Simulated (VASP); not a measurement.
MoRh, 2 atoms in the cell. The structure is hexagonal, space group P-6m2 (No. 187). Conventional cell: a = 2.795 Å, b = 2.795 Å, c = 4.437 Å, α = 90.00°, β = 90.00°, γ = 120.00°. Rh (site symmetry -6m2) is surrounded by 6 Mo at 2.74 Å and 6 Rh at 2.80 Å. Around Mo (site symmetry -6m2) lie 6 Rh at 2.74 Å and 6 Mo at 2.80 Å. The cell comes from a database or a generator and needn't be the stable form of this composition.

```yaml
Program: VASP 6.6.1
Task: single point
Functional: PBE
Potentials_or_basis: VASP PAW PBE potentials, release 64 (Rh_pv, Mo_sv)
Cutoff: 520 eV
k_mesh: 11 × 11 × 6
Occupations: fermi-dirac, width 0.05 eV
Spin: no spin polarisation
Further_INCAR_settings: ALGO = Normal; EDIFF = 1e-07; NBANDS = 22
```

Potentials or basis: VASP PAW PBE potentials, release 64 (Rh_pv, Mo_sv).

Command:

```bash
$ cat potpaw_PBE.64/Rh_pv/POTCAR potpaw_PBE.64/Mo_sv/POTCAR > POTCAR
$ mpirun -np 1 vasp_std > vasp.out
```

Hardware: 1 thread of AMD EPYC 9R45 96-Core Processor (Zen 5), with other jobs on the host.

Q: How long does it take, and how much memory?

A: Wall time 28 s on 1 thread of AMD EPYC 9R45 96-Core Processor (Zen 5) (shared host), peak memory 0.15 GiB. Counts: scf iterations 15, k points 64.
